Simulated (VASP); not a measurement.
# TiAs (P6_3/mmc) in VASP: a series of runs

The runs below take TiAs through relaxation of cell and atoms, with LDA.

Everything below comes from runs of VASP 6.6.1. Logs are shortened: lines on timing, memory, paths and dates and some standing lists are left out, and cuts for length are marked.

## 1. The cell of the first run

Symmetry: P6_3/mmc, No. 194, hexagonal system. Conventional cell: a = 3.680 Å, b = 3.680 Å, c = 6.024 Å, α = 90.00°, β = 90.00°, γ = 120.00°. Within 3.4 Å of Ti (site symmetry -3m) lie 6 As at 2.60 Å and 2 Ti at 3.01 Å. Within 3.4 Å of As (site symmetry -6m2) lie 6 Ti at 2.60 Å.

## 2. Relaxation of cell and atoms, LDA, target pressure 10 GPa, at which the enthalpy is minimised

The input, INCAR:

```
ALGO = Normal ; EDIFF = 1E-7
EDIFFG = -0.01 ; ENCUT = 500
GGA = CA ; GGA_COMPAT = False
IBRION = 2 ; ISIF = 3
ISMEAR = -1 ; LASPH = True
LCHARG = False ; LREAL = False
LWAVE = False ; NELM = 120
NELMIN = 4 ; NSW = 50
PREC = Accurate ; PSTRESS = 100.0
SIGMA = 0.1
```

The input, KPOINTS:

```
k-points
0
Gamma
  7 7 4
```

The input, POSCAR:

```
TiAs
1.0
    3.6801880000      0.0000000000      0.0000000000
   -1.8400940000      3.1871362987      0.0000000000
    0.0000000000      0.0000000000      6.0236670000
Ti As
2 2
Direct
    0.0000000000      0.0000000000      0.5000000000
    0.0000000000      0.0000000000      0.0000000000
    0.6666666667      0.3333333333      0.7500000000
    0.3333333333      0.6666666667      0.2500000000
```

Potentials or basis: VASP PAW LDA potentials, release 64 (Ti_sv, As).

Run with:

```sh
> cat potpaw_LDA.64/Ti_sv/POTCAR potpaw_LDA.64/As/POTCAR > POTCAR
> mpirun -np 1 vasp_std > vasp.out
```

OUTCAR:

```text
EDIFF = 1E-7
   EDIFFG = -0.01
   ENCUT = 500
   GGA = CA
   IBRION = 2
   ISIF = 3
   ISMEAR = -1
   LASPH = True
   LREAL = False
   NELM = 120
   NELMIN = 4
   NSW = 50
   PREC = Accurate
   PSTRESS = 100.0

 ion  position               nearest neighbor table
   1  0.000  0.000  0.500-   3 2.60   4 2.60   4 2.60   3 2.60   3 2.60   4 2.60
   2  0.000  0.000  0.000-   3 2.60   4 2.60   4 2.60   3 2.60   3 2.60   4 2.60
   3  0.667  0.333  0.750-   1 2.60   2 2.60   1 2.60   2 2.60   1 2.60   2 2.60
   4  0.333  0.667  0.250-   1 2.60   2 2.60   1 2.60   2 2.60   1 2.60   2 2.60

  LATTYP: Found a hexagonal cell.
 ALAT       =     3.6801880000
 C/A-ratio  =     1.6367824144

  Lattice vectors:

 A1 = (   3.6801880000,   0.0000000000,   0.0000000000)
 A2 = (  -1.8400940000,   3.1871362987,   0.0000000000)
 A3 = (   0.0000000000,   0.0000000000,   6.0236670000)

Analysis of symmetry for initial positions (statically):
=====================================================================
 Subroutine PRICEL returns:
 Original cell was already a primitive cell.

 Routine SETGRP: Setting up the symmetry group for a
 hexagonal supercell.

 Subroutine GETGRP returns: Found 24 space group operations
 (whereof 12 operations were pure point group operations)
 out of a pool of 24 trial point group operations.

The static configuration has the point symmetry D_3d.
 The point group associated with its full space group is D_6h.

Analysis of symmetry for dynamics (positions and initial velocities):
=====================================================================
 Subroutine PRICEL returns:
 Original cell was already a primitive cell.

 Routine SETGRP: Setting up the symmetry group for a
 hexagonal supercell.

 Subroutine GETGRP returns: Found 24 space group operations
 (whereof 12 operations were pure point group operations)
 out of a pool of 24 trial point group operations.

The dynamic configuration has the point symmetry D_3d.
 The point group associated with its full space group is D_6h.

 Subroutine INISYM returns: Found 24 space group operations
 (whereof 12 operations are pure point group operations),
 and found     1 'primitive' translations

----------------------------------------------------------------------------------------

                                     Primitive cell

  volume of cell :      70.6532

  direct lattice vectors                    reciprocal lattice vectors
     3.680188000  0.000000000  0.000000000     0.271725249  0.156880646  0.000000000
    -1.840094000  3.187136299  0.000000000     0.000000000  0.313761291  0.000000000
     0.000000000  0.000000000  6.023667000     0.000000000  0.000000000  0.166011833

  length of vectors
     3.680188000  3.680188000  6.023667000     0.313761291  0.313761291  0.166011833

  position of ions in fractional coordinates (direct lattice)
     0.000000000  0.000000000  0.500000000
     0.000000000  0.000000000  0.000000000
     0.666666667  0.333333333  0.750000000
     0.333333333  0.666666667  0.250000000

  ion indices of the primitive-cell ions
   primitive index   ion index
                 1           1
                 2           2
                 3           3
                 4           4

----------------------------------------------------------------------------------------

 KPOINTS: k-points

Automatic generation of k-mesh.
 Grid dimensions read from file:
 generate k-points for:    7    7    4

 Generating k-lattice:

  Cartesian coordinates                     Fractional coordinates (reciprocal lattice)
     0.038817893  0.022411521  0.000000000     0.142857143  0.000000000  0.000000000
     0.000000000  0.044823042  0.000000000     0.000000000  0.142857143  0.000000000
     0.000000000  0.000000000  0.041502958     0.000000000  0.000000000  0.250000000

  Length of vectors
     0.044823042  0.044823042  0.041502958

  Shift w.r.t. Gamma in fractional coordinates (k-lattice)
     0.000000000  0.000000000  0.000000000

 Subroutine IBZKPT returns following result:
 ===========================================

 Found     24 irreducible k-points:

 Following reciprocal coordinates:
            Coordinates               Weight
  0.000000  0.000000  0.000000      1.000000
  0.142857  0.000000  0.000000      6.000000
  0.285714 -0.000000  0.000000      6.000000
  0.428571  0.000000  0.000000      6.000000
  0.142857  0.142857  0.000000      6.000000
  0.285714  0.142857  0.000000     12.000000
[... 16 lines left out ...]
  0.428571  0.142857  0.500000      6.000000
  0.285714  0.285714  0.500000      6.000000
   k-points           NKPTS =     24   k-points in BZ     NKDIM =     24   number of bands    NBANDS=     21
   number of dos      NEDOS =    301   number of ions     NIONS =      4
   total plane-waves  NPLWV =  37632
   dimension x,y,z NGX =    28 NGY =   28 NGZ =   48
   dimension x,y,z NGXF=    56 NGYF=   56 NGZF=   96
   ions per type =               2   2
   NGX,Y,Z   is equivalent  to a cutoff of  12.65, 12.65, 13.25 a.u.
   NGXF,Y,Z  is equivalent  to a cutoff of  25.30, 25.30, 26.49 a.u.
 SYSTEM =  unknown system
   PREC   = accura    normal or accurate (medium, high low for compatibility)
   ISTART =      0    job   : 0-new  1-cont  2-samecut
   ICHARG =      2    charge: 1-file 2-atom 10-const
   ISPIN  =      1    spin polarized calculation?
   LNONCOLLINEAR =      F non collinear calculations
   LSORBIT =      F    spin-orbit coupling
   LASPH  =      T    aspherical Exc in radial PAW
   ENCUT  =  500.0 eV  36.75 Ry    6.06 a.u.   6.71  6.71 10.98*2*pi/ulx,y,z
   NELM   =    120;   NELMIN=  4; NELMDL= -5     # of ELM steps
   EDIFF  = 0.1E-06   stopping-criterion for ELM
   LREAL  =      F    real-space projection
   EDIFFG = -.1E-01   stopping-criterion for IOM
   NSW    =     50    number of steps for IOM
   IBRION =      2    ionic relax: 0-MD 1-quasi-New 2-CG
   NFREE  =      1    steps in history (QN), initial steepest desc. (CG)
   ISIF   =      3    stress and relaxation
   ISYM   =      2    0-nonsym 1-usesym 2-fastsym
   POTIM  = 0.5000    time-step for ionic-motion
   TEBEG  =    0.0;   TEEND  =   0.0 temperature during run
   PSTRESS=  100.0 pullay stress
   NELECT =      34.0000    total number of electrons
   NUPDOWN=      -1.0000    fix difference up-down
   EMIN   =  10.00;   EMAX   =-10.00  energy-range for DOS
   EFERMI =   0.00;   METHOD = LEGACY
   ISMEAR =    -1;   SIGMA  =   0.10  broadening in eV -4-tet -1-fermi 0-gaus
   EFERMI_NEDOS =   21; number of points for ismear=-14 and -15
   IALGO  =     38    algorithm
   IMIX   =      4    mixing-type and parameters
     AMIX     =   0.40;   BMIX     =  1.00
     AMIX_MAG =   1.60;   BMIX_MAG =  1.00
  volume/ion in A,a.u.               =      17.66       119.20
  Fermi-wavevector in a.u.,A,eV,Ry     =   1.282893  2.424317 22.392682  1.645816
  Thomas-Fermi vector in A             =   2.415178
   LORBIT       =      0    0 simple, 1 ext, 2 COOP (PROOUT), +10 PAW based schemes
   GGA     = CA    functional components
   LHFCALC =     F    Hartree Fock is set to
   AEXX    =    0.0000 exact exchange contribution
   IVDW    =     0    specifies the selected vdW correction
   LEPSILON=     F    determine dielectric tensor
   LRPA    =     F    only Hartree local field effects (RPA)
 conjugate gradient relaxation of ions
 non-spin polarized calculation
  energy-cutoff  :      500.00
  volume of cell :       70.65
 maximum number of plane-waves:      1822
 NGX is ok and might be reduce to    28
   NGX = 13   NGY = 13   NGZ = 21

--------------------------------------- Ionic step        1  -------------------------------------------

 number of electron      34.0000002 magnetization

 Free energy of the ion-electron system (eV)
  ---------------------------------------------------
  ext. energy  EPLUGINS =         0.00000000
  ---------------------------------------------------
  free energy    TOTEN  =       -31.83583284 eV

  energy without entropy =      -31.74174951  energy(sigma->0) =      -31.78879118

------------------------ aborting loop because EDIFF is reached ----------------------------------------

  FORCE on cell =-STRESS in cart. coord.  units (eV):
  Direction    XX          YY          ZZ          XY          YZ          ZX
  --------------------------------------------------------------------------------------
  -------------------------------------------------------------------------------------
  Total       -3.0176987     -3.0176987     -2.3410359      0.0000000      0.0000000      0.0000000
  in kB      -68.4313106    -68.4313106    -53.0868628      0.0000000      0.0000000      0.0000000
  external PRESSURE =    -163.3164947 kB  Pullay stress =     100.0000000 kB
[... 25 lines left out ...]
  enthalpy is  TOTEN    =       -27.4260113008 eV   P V=        4.4098215383

--------------------------------------- Ionic step        2  -------------------------------------------

 number of electron      34.0000003 magnetization

 E-fermi :  10.6483     XC(G=0): -12.6293

 val. band max:       10.6382875800   @ k =   0.0000   0.0000   0.0000
 cond. band min:      10.6616497568   @ k =   0.1429   0.1429   0.5000
 fundamental gap:      0.0233621769
 Fermi energy:        10.6483462887

 k-point     1 :       0.0000    0.0000    0.0000
  band No.  band energies     occupation
      1     -45.2698      2.00000
      2     -45.1816      2.00000
      3     -22.2871      2.00000
      4     -22.0090      2.00000
      5     -22.0090      2.00000
      6     -21.9271      2.00000
[... 636 lines left out ...]
  FREE ENERGIE OF THE ION-ELECTRON SYSTEM (eV)
  ---------------------------------------------------
  free  energy   TOTEN  =       -31.8052495256 eV

  energy  without entropy=      -31.7269281185  energy(sigma->0) =      -31.76608882

  enthalpy is  TOTEN    =       -27.8617637578 eV   P V=        3.9434857678

[... ionic steps 4 to 7 ...]

--------------------------------------- Ionic step        8  -------------------------------------------

 number of electron      33.9999998 magnetization

------------------------ aborting loop because EDIFF is reached ----------------------------------------

  FORCE on cell =-STRESS in cart. coord.  units (eV):
  Direction    XX          YY          ZZ          XY          YZ          ZX
  --------------------------------------------------------------------------------------
  -------------------------------------------------------------------------------------
  Total        4.0840393      4.0840393      4.1283591      0.0000000      0.0000000      0.0000000
  in kB      104.9357444    104.9357444    106.0745034      0.0000000      0.0000000      0.0000000
  external PRESSURE =       5.3153307 kB  Pullay stress =     100.0000000 kB
[... 65 lines left out ...]
  enthalpy is  TOTEN    =       -27.8921209847 eV   P V=        3.9260151564

--------------------------------------- Ionic step       10  -------------------------------------------

 number of electron      34.0000000 magnetization

 Free energy of the ion-electron system (eV)
  ---------------------------------------------------
  ext. energy  EPLUGINS =         0.00000000
  ---------------------------------------------------
  free energy    TOTEN  =       -31.79673266 eV

  energy without entropy =      -31.71194271  energy(sigma->0) =      -31.75433768

 E-fermi :   8.8264     XC(G=0): -11.8986

 val. band max:        8.8249820001   @ k =   0.0000   0.0000   0.0000
 cond. band min:       8.8582265684   @ k =   0.1429   0.1429   0.5000
 fundamental gap:      0.0332445683
 Fermi energy:         8.8263729036

 k-point     1 :       0.0000    0.0000    0.0000
  band No.  band energies     occupation
      1     -47.4690      2.00000
      2     -47.4356      2.00000
      3     -24.2423      2.00000
      4     -24.1670      2.00000
      5     -24.1670      2.00000
      6     -24.1319      2.00000
[... 596 lines left out ...]
  FREE ENERGIE OF THE ION-ELECTRON SYSTEM (eV)
  ---------------------------------------------------
  free  energy   TOTEN  =       -31.7967326581 eV

  energy  without entropy=      -31.7119427101  energy(sigma->0) =      -31.75433768

  enthalpy is  TOTEN    =       -27.8932963352 eV   P V=        3.9034363229

 reached required accuracy - stopping structural energy minimisation
```

Wall time 3.2 min (1 thread of Intel Xeon (Emerald Rapids), shared host); peak memory 0.19 GiB.

What came out:

| Quantity | Value |
| --- | --- |
| Free energy | -31.7967 eV |
| Relaxed volume | 15.63 Å³/atom |
| Relaxed cell | a = 3.469 Å, b = 3.469 Å, c = 6.002 Å, α = 90.00°, β = 90.00°, γ = 120.00° |
| Space group after relaxing (to 0.1 Å) | P6_3/mmc (No. 194) |
| Energy change on relaxing (the run minimises the enthalpy) | +9.8 meV/atom |
| Ionic steps | 10 |
| Pressure after relaxing | 10.0 GPa |
| Band gap on the k mesh | zero (bands 17 and 18 overlap by 1.06 eV) |

Step by step:
| step | energy change (eV) | largest force (eV/Å) | pressure (GPa) | volume (Å³) |
| --- | --- | --- | --- | --- |
| 1 | 0.0000 | 0.0000 | -6.33 | 70.65 |
| 2 | 1.5544 | 0.0000 | 47.85 | 53.79 |
| 3 | 0.0306 | 0.0000 | 9.29 | 63.18 |
| 4 | 0.0451 | 0.0000 | 9.97 | 62.94 |
| 5 | 0.0544 | 0.0000 | 10.39 | 62.79 |
| 6 | 0.0443 | 0.0000 | 10.39 | 62.63 |
| 7 | 0.0498 | 0.0000 | 10.51 | 62.37 |
| 8 | 0.0509 | 0.0000 | 10.53 | 62.36 |
| 9 | 0.0177 | 0.0000 | 8.97 | 62.90 |
| 10 | 0.0391 | 0.0000 | 10.00 | 62.54 |

Final structure:
```
CELL_PARAMETERS angstrom
3.46857 0.00000 0.00000
-1.73429 3.00387 0.00000
0.00000 0.00000 6.00240
ATOMIC_POSITIONS crystal
Ti 0.00000 0.00000 0.50000
Ti 0.00000 0.00000 0.00000
As 0.66667 0.33333 0.75000
As 0.33333 0.66667 0.25000
```

Levels at points of the mesh, in eV from the Fermi level:
```csv
k point,band 13,band 14,band 15,band 16,band 17,band 18,band 19,band 20,band 21
"(0.00, 0.00, 0.00)",-2.76,-1.54,-0.05,-0.05,0.00,0.00,0.77,1.53,1.53
"(0.00, 0.00, 0.50)",-1.84,-1.84,-1.84,-1.84,0.57,0.57,0.57,0.57,1.33
```

Caveat: the cell is relaxed towards a set pressure, so the run minimises the enthalpy, not the energy.

## 3. Relaxation of cell and atoms, LDA, target pressure 2 GPa, at which the enthalpy is minimised

The input, INCAR:

```
SYSTEM = TiAs
PREC     = Accurate       ! precision mode
ENCUT    = 500            ! plane-wave cutoff, eV
EDIFF    = 1E-7           ! SCF threshold, eV
ISMEAR   = -1             ! smearing method
SIGMA    = 0.1            ! smearing width, eV
LREAL    = .FALSE.        ! projectors in reciprocal space
LASPH    = .TRUE.         ! aspherical terms in the spheres
NELM     = 120            ! most SCF steps
ALGO     = Normal         ! electronic algorithm
ISIF     = 3              ! what is computed and relaxed
LWAVE    = .FALSE.        ! write WAVECAR
LCHARG   = .FALSE.        ! write CHGCAR
GGA      = CA             ! functional
IBRION   = 2              ! ionic algorithm
NSW      = 50             ! ionic steps
EDIFFG   = -0.01          ! ionic threshold
PSTRESS  = 20.0         
GGA_COMPAT= .FALSE.      
NELMIN   = 4
```

The input, KPOINTS:

```
regular mesh
0
G
  7 7 4
  0 0 0
```

POSCAR is that of step 2.

Potentials or basis: VASP PAW LDA potentials, release 64 (Ti_sv, As).

Run with:

```sh
> cat potpaw_LDA.64/Ti_sv/POTCAR potpaw_LDA.64/As/POTCAR > POTCAR
> mpirun -np 1 vasp_std > vasp.out
```

Wall time 4.5 min (1 thread of Intel Xeon 8481C, shared host); peak memory 0.19 GiB.

The run converged. Its results:

```
Free energy                                                : -31.9169 eV
Relaxed volume                                             : 16.46 Å³/atom
Relaxed cell                                               : a = 3.549 Å, b = 3.549 Å, c = 6.035 Å, α = 90.00°, β = 90.00°, γ = 120.00°
Space group after relaxing (to 0.1 Å)                      : P6_3/mmc (No. 194)
Energy change on relaxing (the run minimises the enthalpy) : -20.3 meV/atom
Ionic steps                                                : 10
Pressure after relaxing                                    : 2.0 GPa
Band gap on the k mesh                                     : zero (bands 17 and 18 overlap by 0.92 eV)
```

Step by step:
```tsv
step	energy change (eV)	largest force (eV/Å)	pressure (GPa)	volume (Å³)
1	0.0000	0.0000	-6.33	70.65
2	0.1321	0.0000	13.62	61.67
3	-0.0709	0.0000	2.01	66.12
4	-0.0698	0.0000	2.19	66.03
5	-0.0777	0.0000	2.17	65.93
6	-0.0805	0.0000	2.15	65.81
7	-0.0803	0.0000	2.15	65.78
8	-0.0802	0.0000	2.16	65.77
9	-0.0824	0.0000	1.75	65.95
10	-0.0811	0.0000	2.00	65.84
```

Final structure:
```
Ti As
1.0
     3.54919    0.00000    0.00000
    -1.77460    3.07369    0.00000
     0.00000    0.00000    6.03510
Ti As
2 2
Direct
  0.00000 0.00000 0.50000
  0.00000 0.00000 0.00000
  0.66667 0.33333 0.75000
  0.33333 0.66667 0.25000
```

Levels at points of the mesh, in eV from the Fermi level:
| k point | band 13 | band 14 | band 15 | band 16 | band 17 | band 18 | band 19 | band 20 | band 21 |
| --- | --- | --- | --- | --- | --- | --- | --- | --- | --- |
| (0.00, 0.00, 0.00) | -2.77 | -1.44 | -0.10 | -0.10 | -0.02 | -0.02 | 0.76 | 1.26 | 1.26 |
| (0.00, 0.00, 0.50) | -1.87 | -1.87 | -1.87 | -1.87 | 0.49 | 0.49 | 0.49 | 0.49 | 1.22 |

Caveat: the cell is relaxed towards a set pressure, so the run minimises the enthalpy, not the energy.

The gap in the log of VASP goes by the Fermi energy; the results here count the filled bands.